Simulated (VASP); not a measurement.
**BW: equation of state with PBEsol**

The system is BW.

```
W B
1.0
     1.57867   -4.22019    0.00000
     1.57867    4.22019    0.00000
     0.00000    0.00000    3.08709
W B
2 2
Direct
  0.14484 0.85516 0.25000
  0.85516 0.14484 0.75000
  0.43855 0.56145 0.25000
  0.56145 0.43855 0.75000
```

The cell comes from a database or a generator and needn't be the stable form of this composition.

* Program: VASP 6.6.1
* Task: equation of state
* Functional: PBEsol
* Potentials or basis: VASP PAW PBE potentials, release 64 (W_sv, B)
* Cutoff: 520 eV
* k mesh: 8 × 8 × 8
* Occupations: fermi-dirac, width 0.05 eV
* Spin: no spin polarisation

```
Equilibrium volume                        : 10.29 Å³/atom
Bulk modulus at fixed shape and positions : 362 GPa
Pressure derivative of the bulk modulus   : 4.2 (rough: it moves with the points fitted)
```

Energy against volume, from the lowest point:
| volume (Å³/atom) | energy (meV/atom) |
| --- | --- |
| 9.872 | 20.16 |
| 10.078 | 4.91 |
| 10.283 | 0.00 |
| 10.489 | 4.39 |
| 10.695 | 17.19 |


Caveat: the cell was scaled at fixed shape and fractional positions, which overstates the stiffness of a crystal with free parameters, most of all of layers and chains; the PAW data sets were made with another functional, which shifts forces and pressure a little. Spin-orbit coupling is left out, which matters for the levels of W.

Run time: the PBEsol equation of state behind this (4 atoms in its input) took 90 s (wall time) on 2 MPI ranks of Intel Xeon 6975P-C (Granite Rapids). Launch command: `mpirun -np 2 vasp_std > vasp.out`. The host was shared, so the time is rough.
